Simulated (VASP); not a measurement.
# TiOs (R-3m) in VASP: a series of runs

The runs below take TiOs through electric field gradients, with PBEsol.

All numbers are computed with VASP 6.6.1; they aren't measurements. Logs are shortened: lines on timing, memory, paths and dates and some standing lists are left out, and cuts for length are marked.

## 1. The cell of the first run

Symmetry: R-3m, No. 166, trigonal system. The conventional cell has a = 4.312 Å, b = 4.312 Å, c = 5.441 Å, α = 90.00°, β = 90.00°, γ = 120.00°. Within 3.5 Å of Ti (site symmetry -3m) lie 8 Os at 2.65 to 2.72 Å and 6 Ti at 3.08 Å. Within 3.5 Å of Os (site symmetry -3m) lie 8 Ti at 2.65 to 2.72 Å and 6 Os at 3.08 Å.

## 2. Electric field gradients, PBEsol (equal xy, yz and zx shear strains of +2 %)

The input, INCAR:

```
PREC = Accurate ; ENCUT = 520
EDIFF = 1E-8 ; ISMEAR = -1
SIGMA = 0.03 ; LREAL = False
LASPH = True ; NELM = 60
ALGO = Normal ; ISIF = 2
LWAVE = False ; LCHARG = False
GGA = PS ; LEFG = True
NBANDS = 17
```

The input, KPOINTS:

```
Automatic mesh
0
Gamma
  13 13 13
```

The input, POSCAR:

```
TiOs
1.0
    3.0800000000      0.0308000000      0.0308000000
    0.0308000000      3.0800000000      0.0308000000
    0.0308000000      0.0308000000      3.0800000000
Ti Os
1 1
Direct
    0.5000000000      0.5000000000      0.5000000000
    0.0000000000      0.0000000000      0.0000000000
```

Potentials or basis: VASP PAW PBE potentials, release 64 (Ti_sv, Os).

The run is started by

```bash
> cat potpaw_PBE.64/Ti_sv/POTCAR potpaw_PBE.64/Os/POTCAR > POTCAR
> mpirun -np 1 vasp_std > vasp.out
```

OUTCAR:

```text
PREC = Accurate
   ENCUT = 520
   EDIFF = 1E-8
   ISMEAR = -1
   LREAL = False
   LASPH = True
   NELM = 60
   ISIF = 2
   GGA = PS

 ion  position               nearest neighbor table
   1  0.500  0.500  0.500-   2 2.65   2 2.65   2 2.65   2 2.65   2 2.65   2 2.65   2 2.72   2 2.72

   2  0.000  0.000  0.000-   1 2.65   1 2.65   1 2.65   1 2.65   1 2.65   1 2.65   1 2.72   1 2.72

  LATTYP: Found a trigonal (rhomboedric) cell.
 ALAT       =     3.0803079846
 COS(alpha) =     0.0200959808

  Lattice vectors:

 A1 = (   3.0800000000,   0.0308000000,   0.0308000000)
 A2 = (   0.0308000000,   3.0800000000,   0.0308000000)
 A3 = (   0.0308000000,   0.0308000000,   3.0800000000)

Analysis of symmetry for initial positions (statically):
=====================================================================
 Subroutine PRICEL returns:
 Original cell was already a primitive cell.

 Routine SETGRP: Setting up the symmetry group for a
 trigonal (rhombohedral) supercell.

 Subroutine GETGRP returns: Found 12 space group operations
 (whereof 12 operations were pure point group operations)
 out of a pool of 12 trial point group operations.

The static configuration has the point symmetry D_3d.

Analysis of symmetry for dynamics (positions and initial velocities):
=====================================================================
 Subroutine PRICEL returns:
 Original cell was already a primitive cell.

 Routine SETGRP: Setting up the symmetry group for a
 trigonal (rhombohedral) supercell.

 Subroutine GETGRP returns: Found 12 space group operations
 (whereof 12 operations were pure point group operations)
 out of a pool of 12 trial point group operations.

The dynamic configuration has the point symmetry D_3d.

 Subroutine INISYM returns: Found 12 space group operations
 (whereof 12 operations are pure point group operations),
 and found     1 'primitive' translations

----------------------------------------------------------------------------------------

                                     Primitive cell

  volume of cell :      29.2094

  direct lattice vectors                    reciprocal lattice vectors
     3.080000000  0.030800000  0.030800000     0.324739630 -0.003215244 -0.003215244
     0.030800000  3.080000000  0.030800000    -0.003215244  0.324739630 -0.003215244
     0.030800000  0.030800000  3.080000000    -0.003215244 -0.003215244  0.324739630

  length of vectors
     3.080307985  3.080307985  3.080307985     0.324771462  0.324771462  0.324771462

  position of ions in fractional coordinates (direct lattice)
     0.500000000  0.500000000  0.500000000
     0.000000000  0.000000000  0.000000000

  ion indices of the primitive-cell ions
   primitive index   ion index
                 1           1
                 2           2

----------------------------------------------------------------------------------------

 KPOINTS: Automatic mesh

Automatic generation of k-mesh.
 Grid dimensions read from file:
 generate k-points for:   13   13   13

 Generating k-lattice:

  Cartesian coordinates                     Fractional coordinates (reciprocal lattice)
     0.024979972 -0.000247326 -0.000247326     0.076923077 -0.000000000 -0.000000000
    -0.000247326  0.024979972 -0.000247326    -0.000000000  0.076923077 -0.000000000
    -0.000247326 -0.000247326  0.024979972    -0.000000000 -0.000000000  0.076923077

  Length of vectors
     0.024982420  0.024982420  0.024982420

  Shift w.r.t. Gamma in fractional coordinates (k-lattice)
     0.000000000  0.000000000  0.000000000

 Subroutine IBZKPT returns following result:
 ===========================================

 Found    231 irreducible k-points:

 Following reciprocal coordinates:
            Coordinates               Weight
  0.000000  0.000000  0.000000      1.000000
  0.076923 -0.000000 -0.000000      6.000000
  0.153846 -0.000000 -0.000000      6.000000
  0.230769 -0.000000 -0.000000      6.000000
  0.307692 -0.000000 -0.000000      6.000000
  0.384615 -0.000000 -0.000000      6.000000
[... 16 lines left out ...]
  0.384615  0.153846 -0.000000     12.000000
  0.461538  0.153846 -0.000000     12.000000
 [... further k-points ...]
   k-points           NKPTS =    231   k-points in BZ     NKDIM =    231   number of bands    NBANDS=     17
   number of dos      NEDOS =    301   number of ions     NIONS =      2
   total plane-waves  NPLWV =  13824
   dimension x,y,z NGX =    24 NGY =   24 NGZ =   24
   dimension x,y,z NGXF=    48 NGYF=   48 NGZF=   48
   ions per type =               1   1
   NGX,Y,Z   is equivalent  to a cutoff of  12.95, 12.95, 12.95 a.u.
   NGXF,Y,Z  is equivalent  to a cutoff of  25.91, 25.91, 25.91 a.u.
 SYSTEM =  unknown system
   PREC   = accura    normal or accurate (medium, high low for compatibility)
   ISTART =      0    job   : 0-new  1-cont  2-samecut
   ICHARG =      2    charge: 1-file 2-atom 10-const
   ISPIN  =      1    spin polarized calculation?
   LNONCOLLINEAR =      F non collinear calculations
   LSORBIT =      F    spin-orbit coupling
   LASPH  =      T    aspherical Exc in radial PAW
   ENCUT  =  520.0 eV  38.22 Ry    6.18 a.u.   5.73  5.73  5.73*2*pi/ulx,y,z
   NELM   =     60;   NELMIN=  2; NELMDL= -5     # of ELM steps
   EDIFF  = 0.1E-07   stopping-criterion for ELM
   LREAL  =      F    real-space projection
   EDIFFG = 0.1E-06   stopping-criterion for IOM
   NSW    =      0    number of steps for IOM
   IBRION =     -1    ionic relax: 0-MD 1-quasi-New 2-CG
   NFREE  =      0    steps in history (QN), initial steepest desc. (CG)
   ISIF   =      2    stress and relaxation
   ISYM   =      2    0-nonsym 1-usesym 2-fastsym
   POTIM  = 0.5000    time-step for ionic-motion
   TEBEG  =    0.0;   TEEND  =   0.0 temperature during run
   PSTRESS=    0.0 pullay stress
   NELECT =      20.0000    total number of electrons
   NUPDOWN=      -1.0000    fix difference up-down
   EMIN   =  10.00;   EMAX   =-10.00  energy-range for DOS
   EFERMI =   0.00;   METHOD = LEGACY
   ISMEAR =    -1;   SIGMA  =   0.03  broadening in eV -4-tet -1-fermi 0-gaus
   EFERMI_NEDOS =   21; number of points for ismear=-14 and -15
   IALGO  =     38    algorithm
   IMIX   =      4    mixing-type and parameters
     AMIX     =   0.40;   BMIX     =  1.00
     AMIX_MAG =   1.60;   BMIX_MAG =  1.00
  volume/ion in A,a.u.               =      14.60        98.56
  Fermi-wavevector in a.u.,A,eV,Ry     =   1.442926  2.726734 28.327795  2.082034
  Thomas-Fermi vector in A             =   2.561391
   LORBIT       =      0    0 simple, 1 ext, 2 COOP (PROOUT), +10 PAW based schemes
   GGA     = PS    functional components
   LHFCALC =     F    Hartree Fock is set to
   AEXX    =    0.0000 exact exchange contribution
   IVDW    =     0    specifies the selected vdW correction
   LEPSILON=     F    determine dielectric tensor
   LRPA    =     F    only Hartree local field effects (RPA)
 non-spin polarized calculation
  energy-cutoff  :      520.00
  volume of cell :       29.21
 maximum number of plane-waves:       800
   NGX = 11   NGY = 11   NGZ = 11

 number of electron      20.0000006 magnetization

 Free energy of the ion-electron system (eV)
  ---------------------------------------------------
  ext. energy  EPLUGINS =         0.00000000
  ---------------------------------------------------
  free energy    TOTEN  =       -22.00401149 eV

  energy without entropy =      -22.00289208  energy(sigma->0) =      -22.00345179

 E-fermi :   9.2864     XC(G=0): -13.2264

 val. band max:        9.2661486819   @ k =   0.4615   0.3846  -0.0000
 cond. band min:       9.3365540627   @ k =  -0.4615   0.4615   0.0769
 fundamental gap:      0.0704053809
 Fermi energy:         9.2863855682

 k-point     1 :       0.0000    0.0000    0.0000
  band No.  band energies     occupation
      1     -47.5016      2.00000
      2     -23.7458      2.00000
      3     -23.7458      2.00000
      4     -23.7379      2.00000
      5       0.7154      2.00000
      6       3.9766      2.00000
[... 9 lines left out ...]
     16      18.0913      0.00000
     17      18.3261      0.00000

 k-point     2 :       0.0769   -0.0000   -0.0000
  band No.  band energies     occupation
      1     -47.5001      2.00000
      2     -23.7584      2.00000
      3     -23.7456      2.00000
      4     -23.7393      2.00000
      5       0.8452      2.00000
      6       4.0382      2.00000
[... 9 lines left out ...]
     16      17.7652      0.00000
     17      18.5972      0.00000

 k-point     3 :       0.1538   -0.0000   -0.0000
  band No.  band energies     occupation
      1     -47.4958      2.00000
      2     -23.7979      2.00000
      3     -23.7450      2.00000
      4     -23.7387      2.00000
      5       1.2214      2.00000
      6       4.2195      2.00000
[... 9 lines left out ...]
     16      16.6340      0.00000
     17      19.6493      0.00000

 k-point     4 :       0.2308   -0.0000   -0.0000
  band No.  band energies     occupation
      1     -47.4899      2.00000
      2     -23.8538      2.00000
      3     -23.7443      2.00000
      4     -23.7371      2.00000
      5       1.8032      2.00000
      6       4.5084      2.00000
[... 9 lines left out ...]
     16      15.2791      0.00000
     17      21.0555      0.00000

 k-point     5 :       0.3077   -0.0000   -0.0000
  band No.  band energies     occupation
      1     -47.4835      2.00000
      2     -23.9128      2.00000
      3     -23.7435      2.00000
      4     -23.7354      2.00000
      5       2.5124      2.00000
      6       4.8780      2.00000
[... 9 lines left out ...]
     16      14.0361      0.00000
     17      22.6198      0.00000

 k-point     6 :       0.3846   -0.0000   -0.0000
  band No.  band energies     occupation
      1     -47.4783      2.00000
      2     -23.9612      2.00000
      3     -23.7429      2.00000
      4     -23.7339      2.00000
      5       3.2135      2.00000
      6       5.2692      2.00000
[... 9 lines left out ...]
     16      13.2119      0.00000
     17      24.1776      0.00000
[... 281 lines left out ...]
 k-point    21 :       0.2308    0.1538    0.0000
  band No.  band energies     occupation
      1     -47.4853      2.00000
      2     -23.8477      2.00000
      3     -23.7883      2.00000
      4     -23.7367      2.00000
      5       2.1933      2.00000
      6       4.6810      2.00000
[... 9 lines left out ...]
     16      16.3088      0.00000
     17      19.4684      0.00000

 k-point    22 :       0.3077    0.1538   -0.0000
  band No.  band energies     occupation
      1     -47.4794      2.00000
      2     -23.9034      2.00000
      3     -23.7851      2.00000
      4     -23.7344      2.00000
      5       2.8206      2.00000
      6       4.9519      2.00000
[... 9 lines left out ...]
     16      14.8542      0.00000
     17      20.6592      0.00000

 k-point    23 :       0.3846    0.1538   -0.0000
  band No.  band energies     occupation
      1     -47.4745      2.00000
      2     -23.9496      2.00000
      3     -23.7824      2.00000
      4     -23.7326      2.00000
      5       3.4362      2.00000
      6       5.1961      2.00000
[... 9 lines left out ...]
     16      13.6314      0.00000
     17      21.6851      0.00000

 k-point    24 :       0.4615    0.1538   -0.0000
  band No.  band energies     occupation
      1     -47.4717      2.00000
      2     -23.9759      2.00000
      3     -23.7811      2.00000
      4     -23.7317      2.00000
      5       3.8644      2.00000
      6       5.3183      2.00000
[... 9 lines left out ...]
     16      12.9847      0.00000
     17      22.2779      0.00000

 [... further k-points ...]
[... 5 lines left out ...]
  --------------------------------------------------------------------------------------
  -------------------------------------------------------------------------------------
  Total       -0.8156022     -0.8156022     -0.8156022     -0.4255419     -0.4255419     -0.4255419
  in kB      -44.7369374    -44.7369374    -44.7369374    -23.3415750    -23.3415750    -23.3415750
  external PRESSURE =     -44.7369374 kB  Pullay stress =       0.0000000 kB

 VOLUME and BASIS-vectors are now :
 -----------------------------------------------------------------------------
  energy-cutoff  :      520.00
  volume of cell :       29.21
      direct lattice vectors                 reciprocal lattice vectors
     3.080000000  0.030800000  0.030800000     0.324739630 -0.003215244 -0.003215244
     0.030800000  3.080000000  0.030800000    -0.003215244  0.324739630 -0.003215244
     0.030800000  0.030800000  3.080000000    -0.003215244 -0.003215244  0.324739630

 POSITION                                       TOTAL-FORCE (eV/Angst)
 -----------------------------------------------------------------------------------
      1.57080      1.57080      1.57080         0.000000     -0.000000      0.000000
      0.00000      0.00000      0.00000        -0.000000      0.000000     -0.000000
 -----------------------------------------------------------------------------------
    total drift:                                0.000000      0.000000     -0.000000

  FREE ENERGIE OF THE ION-ELECTRON SYSTEM (eV)
  ---------------------------------------------------
  free  energy   TOTEN  =       -22.0040114899 eV

  energy  without entropy=      -22.0028920805  energy(sigma->0) =      -22.00345179

 Electric field gradients (V/A^2)
---------------------------------------------------------------------
 ion       V_xx      V_yy      V_zz      V_xy      V_xz      V_yz
---------------------------------------------------------------------
   1      -0.000     0.000    -0.000     2.470     2.470     2.470
   2       0.000     0.000     0.000    -1.784    -1.784    -1.784
---------------------------------------------------------------------

 Electric field gradients after diagonalization (V/A^2)
 (convention: |V_zz| > |V_xx| > |V_yy|)
----------------------------------------------------------------------
 ion       V_xx      V_yy      V_zz     asymmetry (V_yy - V_xx)/ V_zz
----------------------------------------------------------------------
   1      -2.470    -2.470     4.939       0.000
   2       1.784     1.784    -3.568       0.000
----------------------------------------------------------------------

           NMR quadrupolar parameters

 Cq : quadrupolar parameter    Cq=e*Q*V_zz/h
 eta: asymmetry parameters     (V_yy - V_xx)/ V_zz
 Q  : nuclear electric quadrupole moment in mb (millibarn)
----------------------------------------------------------------------
 ion       Cq(MHz)       eta       Q (mb)
----------------------------------------------------------------------
   1       0.012       0.000       1.000
   2      -0.009       0.000       1.000
----------------------------------------------------------------------
```

It took 89 s on 1 thread of Oxide Virtual Turin-like, shared host; peak memory 0.21 GiB.

Results:

| Property | Result |
| --- | --- |
| Free energy | -22.0040 eV |
| Pressure | -4.5 GPa |
| Band gap on the k mesh | zero (bands 10 and 11 overlap by 1.07 eV) |
| Largest electric field gradient by atom | Ti +4.9; Os -3.6 V/Å² |

Electric field gradients, principal values (V/Å²):
```tsv
atom	least	middle	greatest (by size)
1 Ti	-2.470	-2.470	4.939
2 Os	1.784	1.784	-3.568
```

Caveat: the cell differs from its parent crystal (equal xy, yz and zx shear strains of +2 %); the cell stands under tension; without QUAD_EFG the Cq values of the log hold for a quadrupole moment of 1 mb, not for the nuclei; the PAW data sets were made with another functional, which shifts forces and pressure a little; spin-orbit coupling is left out, which moves the levels of the heavy elements.

(Continued in part 2 of 2.)

The gap in the log of VASP goes by the Fermi energy; the results here count the filled bands.